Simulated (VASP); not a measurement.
# SnBi3 (I4/mmm) in VASP: single point with r2SCAN

Aim: the single point of SnBi3 with r2SCAN.

All numbers are computed with VASP 6.6.1; they aren't measurements. Logs are shortened: lines on timing, memory, paths and dates and some standing lists are left out, and cuts for length are marked.

### 1 The cell of the first run

The structure is tetragonal, space group I4/mmm (No. 139). Conventional cell: a = 4.314 Å, b = 4.314 Å, c = 11.367 Å, α = 90.00°, β = 90.00°, γ = 90.00°. Within 4.0 Å of Sn (site symmetry 4/mmm) lie 12 Bi at 3.05 to 3.57 Å. Bi (site symmetry 4/mmm) has 4 Sn at 3.05 Å and 8 Bi at 3.57 Å within 4.0 Å. Within 4.0 Å of Bi (site symmetry -4m2) lie 8 Bi at 3.05 to 3.57 Å and 4 Sn at 3.57 Å.

### 2 Single point, r2SCAN (strain -0.0750 x Voigt [1, 1, 0, 0, 0, 0])

The input, POSCAR:

```
SnBi3
1.0
   -2.1570750580      2.1570750580      5.6835319213
    2.1570750580     -2.1570750580      5.6835319213
    2.1570750580      2.1570750580     -5.6835319213
Sn Bi
1 3
Direct
    0.0000000000      0.0000000000      0.0000000000
    0.5000000000      0.5000000000      0.0000000000
    0.2500000000      0.7500000000      0.5000000000
    0.7500000000      0.2500000000      0.5000000000
```

The input, INCAR.step1:

```
PREC     = Accurate       # precision mode
ENCUT    = 550            # plane-wave cutoff, eV
ISMEAR   = 0              # smearing method
SIGMA    = 0.15           # smearing width, eV
LREAL    = F              # projectors in reciprocal space
LASPH    = T              # aspherical terms in the spheres
NELM     = 120            # most SCF steps
NBANDS   = 38             # bands
GGA      = PE             # functional
ALGO     = Normal         # electronic algorithm
EDIFF    = 1E-5           # SCF threshold, eV
LWAVE    = T              # write WAVECAR
LCHARG   = F              # write CHGCAR
GGA_COMPAT= F            
KPAR     = 4
```

The input, INCAR.step2:

```
PREC     = Accurate       # precision mode
ENCUT    = 550            # plane-wave cutoff, eV
EDIFF    = 1E-6           # SCF threshold, eV
ISMEAR   = 0              # smearing method
SIGMA    = 0.15           # smearing width, eV
LREAL    = F              # projectors in reciprocal space
LASPH    = T              # aspherical terms in the spheres
NELM     = 120            # most SCF steps
ALGO     = Normal         # electronic algorithm
ISIF     = 2              # what is computed and relaxed
LWAVE    = F              # write WAVECAR
LCHARG   = F              # write CHGCAR
METAGGA  = R2SCAN         # meta-GGA
LMIXTAU  = T            
NBANDS   = 38             # bands
ISTART   = 1            
GGA_COMPAT= F            
KPAR     = 4
```

The input, KPOINTS:

```
regular mesh
0
Gamma
  14 14 14
```

Potentials or basis: VASP PAW PBE potentials, release 64 (Sn_d, Bi_d).

Started as:

```sh
$ cat potpaw_PBE.64/Sn_d/POTCAR potpaw_PBE.64/Bi_d/POTCAR > POTCAR
$ cp INCAR.step1 INCAR
$ mpirun -np 4 vasp_std > vasp.out
$ cp INCAR.step2 INCAR
$ mpirun -np 4 vasp_std > vasp.out
```

OUTCAR:

```text
PREC = Accurate
   ENCUT = 550
   EDIFF = 1E-6
   ISMEAR = 0
   LREAL = F
   LASPH = T
   NELM = 120
   ISIF = 2
   METAGGA = R2SCAN
   ISTART = 1

 ion  position               nearest neighbor table
   1  0.000  0.000  0.000-   2 3.05   2 3.05   2 3.05   2 3.05   4 3.57   3 3.57   4 3.57   3 3.57
                             4 3.57   4 3.57   3 3.57   3 3.57
   2  0.500  0.500  0.000-   1 3.05   1 3.05   1 3.05   1 3.05   4 3.57   3 3.57   4 3.57   4 3.57
                             3 3.57   3 3.57   4 3.57   3 3.57
   3  0.250  0.750  0.500-   4 3.05   4 3.05   4 3.05   4 3.05   2 3.57   1 3.57   2 3.57   2 3.57
                             1 3.57   1 3.57   2 3.57   1 3.57
   4  0.750  0.250  0.500-   3 3.05   3 3.05   3 3.05   3 3.05   2 3.57   1 3.57   2 3.57   1 3.57
                             2 3.57   2 3.57   1 3.57   1 3.57

  LATTYP: Found a body centered tetragonal cell.
 ALAT       =     4.3141501160
 C/A-ratio  =     2.6348327103

  Lattice vectors:

 A1 = (  -2.1570750580,   2.1570750580,   5.6835319213)
 A2 = (   2.1570750580,  -2.1570750580,   5.6835319213)
 A3 = (   2.1570750580,   2.1570750580,  -5.6835319213)

Analysis of symmetry for initial positions (statically):
=====================================================================
 Subroutine PRICEL returns:
 Original cell was already a primitive cell.

 Routine SETGRP: Setting up the symmetry group for a
 body centered tetragonal supercell.

 Subroutine GETGRP returns: Found 16 space group operations
 (whereof 16 operations were pure point group operations)
 out of a pool of 16 trial point group operations.

The static configuration has the point symmetry D_4h.

Analysis of symmetry for dynamics (positions and initial velocities):
=====================================================================
 Subroutine PRICEL returns:
 Original cell was already a primitive cell.

 Routine SETGRP: Setting up the symmetry group for a
 body centered tetragonal supercell.

 Subroutine GETGRP returns: Found 16 space group operations
 (whereof 16 operations were pure point group operations)
 out of a pool of 16 trial point group operations.

The dynamic configuration has the point symmetry D_4h.

 Subroutine INISYM returns: Found 16 space group operations
 (whereof 16 operations are pure point group operations),
 and found     1 'primitive' translations

----------------------------------------------------------------------------------------

                                     Primitive cell

  volume of cell :     105.7813

  direct lattice vectors                    reciprocal lattice vectors
    -2.157075058  2.157075058  5.683531921     0.000000000  0.231795365  0.087973466
     2.157075058 -2.157075058  5.683531921     0.231795365  0.000000000  0.087973466
     2.157075058  2.157075058 -5.683531921     0.231795365  0.231795365  0.000000000

  length of vectors
     6.450463604  6.450463604  6.450463604     0.247928259  0.247928259  0.327808149

  position of ions in fractional coordinates (direct lattice)
     0.000000000  0.000000000  0.000000000
     0.500000000  0.500000000  0.000000000
     0.250000000  0.750000000  0.500000000
     0.750000000  0.250000000  0.500000000

  ion indices of the primitive-cell ions
   primitive index   ion index
                 1           1
                 2           2
                 3           3
                 4           4

----------------------------------------------------------------------------------------

 KPOINTS: regular mesh

Automatic generation of k-mesh.
 Grid dimensions read from file:
 generate k-points for:   14   14   14

 Generating k-lattice:

  Cartesian coordinates                     Fractional coordinates (reciprocal lattice)
     0.000000000  0.016556812  0.006283819     0.071428571  0.000000000  0.000000000
     0.016556812  0.000000000  0.006283819     0.000000000  0.071428571  0.000000000
     0.016556812  0.016556812  0.000000000     0.000000000  0.000000000  0.071428571

  Length of vectors
     0.017709161  0.017709161  0.023414868

  Shift w.r.t. Gamma in fractional coordinates (k-lattice)
     0.000000000  0.000000000  0.000000000

 Subroutine IBZKPT returns following result:
 ===========================================

 Found    244 irreducible k-points:

 Following reciprocal coordinates:
            Coordinates               Weight
  0.000000  0.000000  0.000000      1.000000
  0.071429  0.000000 -0.000000      8.000000
  0.142857  0.000000  0.000000      8.000000
  0.214286  0.000000 -0.000000      8.000000
  0.285714 -0.000000  0.000000      8.000000
  0.357143  0.000000 -0.000000      8.000000
[... 16 lines left out ...]
  0.214286  0.142857 -0.000000     16.000000
  0.285714  0.142857 -0.000000     16.000000
 [... further k-points ...]
   k-points           NKPTS =    244   k-points in BZ     NKDIM =    244   number of bands    NBANDS=     38
   number of dos      NEDOS =    301   number of ions     NIONS =      4
   total plane-waves  NPLWV = 125000
   dimension x,y,z NGX =    50 NGY =   50 NGZ =   50
   dimension x,y,z NGXF=   100 NGYF=  100 NGZF=  100
   ions per type =               1   3
   NGX,Y,Z   is equivalent  to a cutoff of  12.89, 12.89, 12.89 a.u.
   NGXF,Y,Z  is equivalent  to a cutoff of  25.77, 25.77, 25.77 a.u.
 SYSTEM =  unknown system
   PREC   = accura    normal or accurate (medium, high low for compatibility)
   ISTART =      1    job   : 0-new  1-cont  2-samecut
   ICHARG =      0    charge: 1-file 2-atom 10-const
   ISPIN  =      1    spin polarized calculation?
   LNONCOLLINEAR =      F non collinear calculations
   LSORBIT =      F    spin-orbit coupling
   LASPH  =      T    aspherical Exc in radial PAW
   ENCUT  =  550.0 eV  40.42 Ry    6.36 a.u.  12.33 12.33 12.33*2*pi/ulx,y,z
   NELM   =    120;   NELMIN=  2; NELMDL=  0     # of ELM steps
   EDIFF  = 0.1E-05   stopping-criterion for ELM
   LREAL  =      F    real-space projection
   EDIFFG = 0.1E-04   stopping-criterion for IOM
   NSW    =      0    number of steps for IOM
   IBRION =     -1    ionic relax: 0-MD 1-quasi-New 2-CG
   NFREE  =      0    steps in history (QN), initial steepest desc. (CG)
   ISIF   =      2    stress and relaxation
   ISYM   =      2    0-nonsym 1-usesym 2-fastsym
   POTIM  = 0.5000    time-step for ionic-motion
   TEBEG  =    0.0;   TEEND  =   0.0 temperature during run
   PSTRESS=    0.0 pullay stress
   NELECT =      59.0000    total number of electrons
   NUPDOWN=      -1.0000    fix difference up-down
   EMIN   =  10.00;   EMAX   =-10.00  energy-range for DOS
   EFERMI =   0.00;   METHOD = LEGACY
   ISMEAR =     0;   SIGMA  =   0.15  broadening in eV -4-tet -1-fermi 0-gaus
   EFERMI_NEDOS =   21; number of points for ismear=-14 and -15
   IALGO  =     38    algorithm
   IMIX   =      4    mixing-type and parameters
     AMIX     =   0.40;   BMIX     =  1.00
     AMIX_MAG =   1.60;   BMIX_MAG =  1.00
  volume/ion in A,a.u.               =      26.45       178.46
  Fermi-wavevector in a.u.,A,eV,Ry     =   1.347584  2.546565 24.707950  1.815983
  Thomas-Fermi vector in A             =   2.475323
   LORBIT       =      0    0 simple, 1 ext, 2 COOP (PROOUT), +10 PAW based schemes
   METAGGA = R2SCAN    functional components
   LHFCALC =     F    Hartree Fock is set to
   AEXX    =    0.0000 exact exchange contribution
   IVDW    =     0    specifies the selected vdW correction
   LEPSILON=     F    determine dielectric tensor
   LRPA    =     F    only Hartree local field effects (RPA)
 non-spin polarized calculation
 Gauss-broadening in eV      SIGMA  =   0.15
  energy-cutoff  :      550.00
  volume of cell :      105.78
 maximum number of plane-waves:      3126
 NGX is ok and might be reduce to    50
   NGX = 25   NGY = 25   NGZ = 25

 number of electron      59.0000006 magnetization

 Free energy of the ion-electron system (eV)
  ---------------------------------------------------
  ext. energy  EPLUGINS =         0.00000000
  ---------------------------------------------------
  free energy    TOTEN  =      -198.43007190 eV

  energy without entropy =     -198.40638025  energy(sigma->0) =     -198.41822607

 E-fermi :   9.7448     XC(G=0): -11.8025

 val. band max:        9.7414296823   @ k =   0.4286   0.2857   0.0714
 cond. band min:       9.7452601952   @ k =  -0.3571  -0.4286   0.2143
 fundamental gap:      0.0038305128
 Fermi energy:         9.7447707869

 k-point     1 :       0.0000    0.0000    0.0000
  band No.  band energies     occupation
      1     -14.5872      2.00000
      2     -14.3428      2.00000
      3     -14.3206      2.00000
      4     -14.2151      2.00000
      5     -14.2151      2.00000
      6     -14.1410      2.00000
[... 30 lines left out ...]
     37      17.3104      0.00000
     38      17.5991      0.00000

 k-point     2 :       0.0714    0.0000   -0.0000
  band No.  band energies     occupation
      1     -14.5777      2.00000
      2     -14.3376      2.00000
      3     -14.3159      2.00000
      4     -14.2148      2.00000
      5     -14.2137      2.00000
      6     -14.1378      2.00000
[... 30 lines left out ...]
     37      16.8667      0.00000
     38      17.2055      0.00000

 k-point     3 :       0.1429    0.0000    0.0000
  band No.  band energies     occupation
      1     -14.5493      2.00000
      2     -14.3221      2.00000
      3     -14.3025      2.00000
      4     -14.2133      2.00000
      5     -14.2096      2.00000
      6     -14.1286      2.00000
[... 30 lines left out ...]
     37      16.0210      0.00000
     38      16.8433      0.00000

 k-point     4 :       0.2143    0.0000   -0.0000
  band No.  band energies     occupation
      1     -14.5031      2.00000
      2     -14.2975      2.00000
      3     -14.2814      2.00000
      4     -14.2092      2.00000
      5     -14.2028      2.00000
      6     -14.1154      2.00000
[... 30 lines left out ...]
     37      15.3828      0.00000
     38      16.6410      0.00000
[... 703 lines left out ...]
      4     -14.2319      2.00000
      5     -14.1907      2.00000
      6     -14.1229      2.00000
[... 30 lines left out ...]
     37      15.5458      0.00000
     38      16.9646      0.00000

 k-point    23 :       0.2143    0.1429   -0.0000
  band No.  band energies     occupation
      1     -14.4916      2.00000
      2     -14.2824      2.00000
      3     -14.2507      2.00000
      4     -14.2340      2.00000
      5     -14.1790      2.00000
      6     -14.1257      2.00000
[... 30 lines left out ...]
     37      15.6191      0.00000
     38      16.7136      0.00000

 k-point    24 :       0.2857    0.1429   -0.0000
  band No.  band energies     occupation
      1     -14.4484      2.00000
      2     -14.2550      2.00000
      3     -14.2317      2.00000
      4     -14.2131      2.00000
      5     -14.1673      2.00000
      6     -14.1386      2.00000
[... 30 lines left out ...]
     37      16.0629      0.00000
     38      16.2009      0.00000

 [... further k-points ...]

------------------------ aborting loop because EDIFF is reached ----------------------------------------

  FORCE on cell =-STRESS in cart. coord.  units (eV):
  Direction    XX          YY          ZZ          XY          YZ          ZX
  --------------------------------------------------------------------------------------
  -------------------------------------------------------------------------------------
  Total       10.4455004     10.4455004      5.0967960      0.0000000      0.0000000     -0.0000000
  in kB      158.2089405    158.2089405     77.1967519      0.0000000      0.0000000     -0.0000000
  external PRESSURE =     131.2048777 kB  Pullay stress =       0.0000000 kB

 VOLUME and BASIS-vectors are now :
 -----------------------------------------------------------------------------
  energy-cutoff  :      550.00
  volume of cell :      105.78
      direct lattice vectors                 reciprocal lattice vectors
    -2.157075058  2.157075058  5.683531921     0.000000000  0.231795365  0.087973466
     2.157075058 -2.157075058  5.683531921     0.231795365  0.000000000  0.087973466
     2.157075058  2.157075058 -5.683531921     0.231795365  0.231795365  0.000000000

 POSITION                                       TOTAL-FORCE (eV/Angst)
 -----------------------------------------------------------------------------------
      0.00000      0.00000      0.00000        -0.000000     -0.000000     -0.000000
      0.00000      0.00000      5.68353        -0.000000     -0.000000     -0.000000
      2.15708      0.00000      2.84177        -0.000000     -0.000000     -0.000000
      0.00000      2.15708      2.84177         0.000000      0.000000      0.000000
 -----------------------------------------------------------------------------------
    total drift:                               -0.000000      0.000000     -0.000000

  FREE ENERGIE OF THE ION-ELECTRON SYSTEM (eV)
  ---------------------------------------------------
  free  energy   TOTEN  =      -198.4300718968 eV

  energy  without entropy=     -198.4063802458  energy(sigma->0) =     -198.41822607
```

Run time: 26 min. Hardware: 4 MPI ranks of AMD EPYC 7R13 (Zen 3), shared host; peak memory 1 GiB.

Results:

| Quantity | Value |
| --- | --- |
| Free energy | -198.4301 eV |
| Pressure | 13.1 GPa |
| Band gap on the k mesh | zero (an odd number of electrons rules out a gap without spin polarisation) |

Stress tensor (GPa, compression positive):
```
15.82  0.00  0.00
 0.00 15.82  0.00
 0.00  0.00  7.72
```

Caveat: the cell differs from its parent crystal (strain -0.0750 x Voigt [1, 1, 0, 0, 0, 0]); the cell stands under pressure; the PAW data sets were made with another functional, which shifts forces and pressure a little; spin-orbit coupling is left out, which moves the levels of the heavy elements.
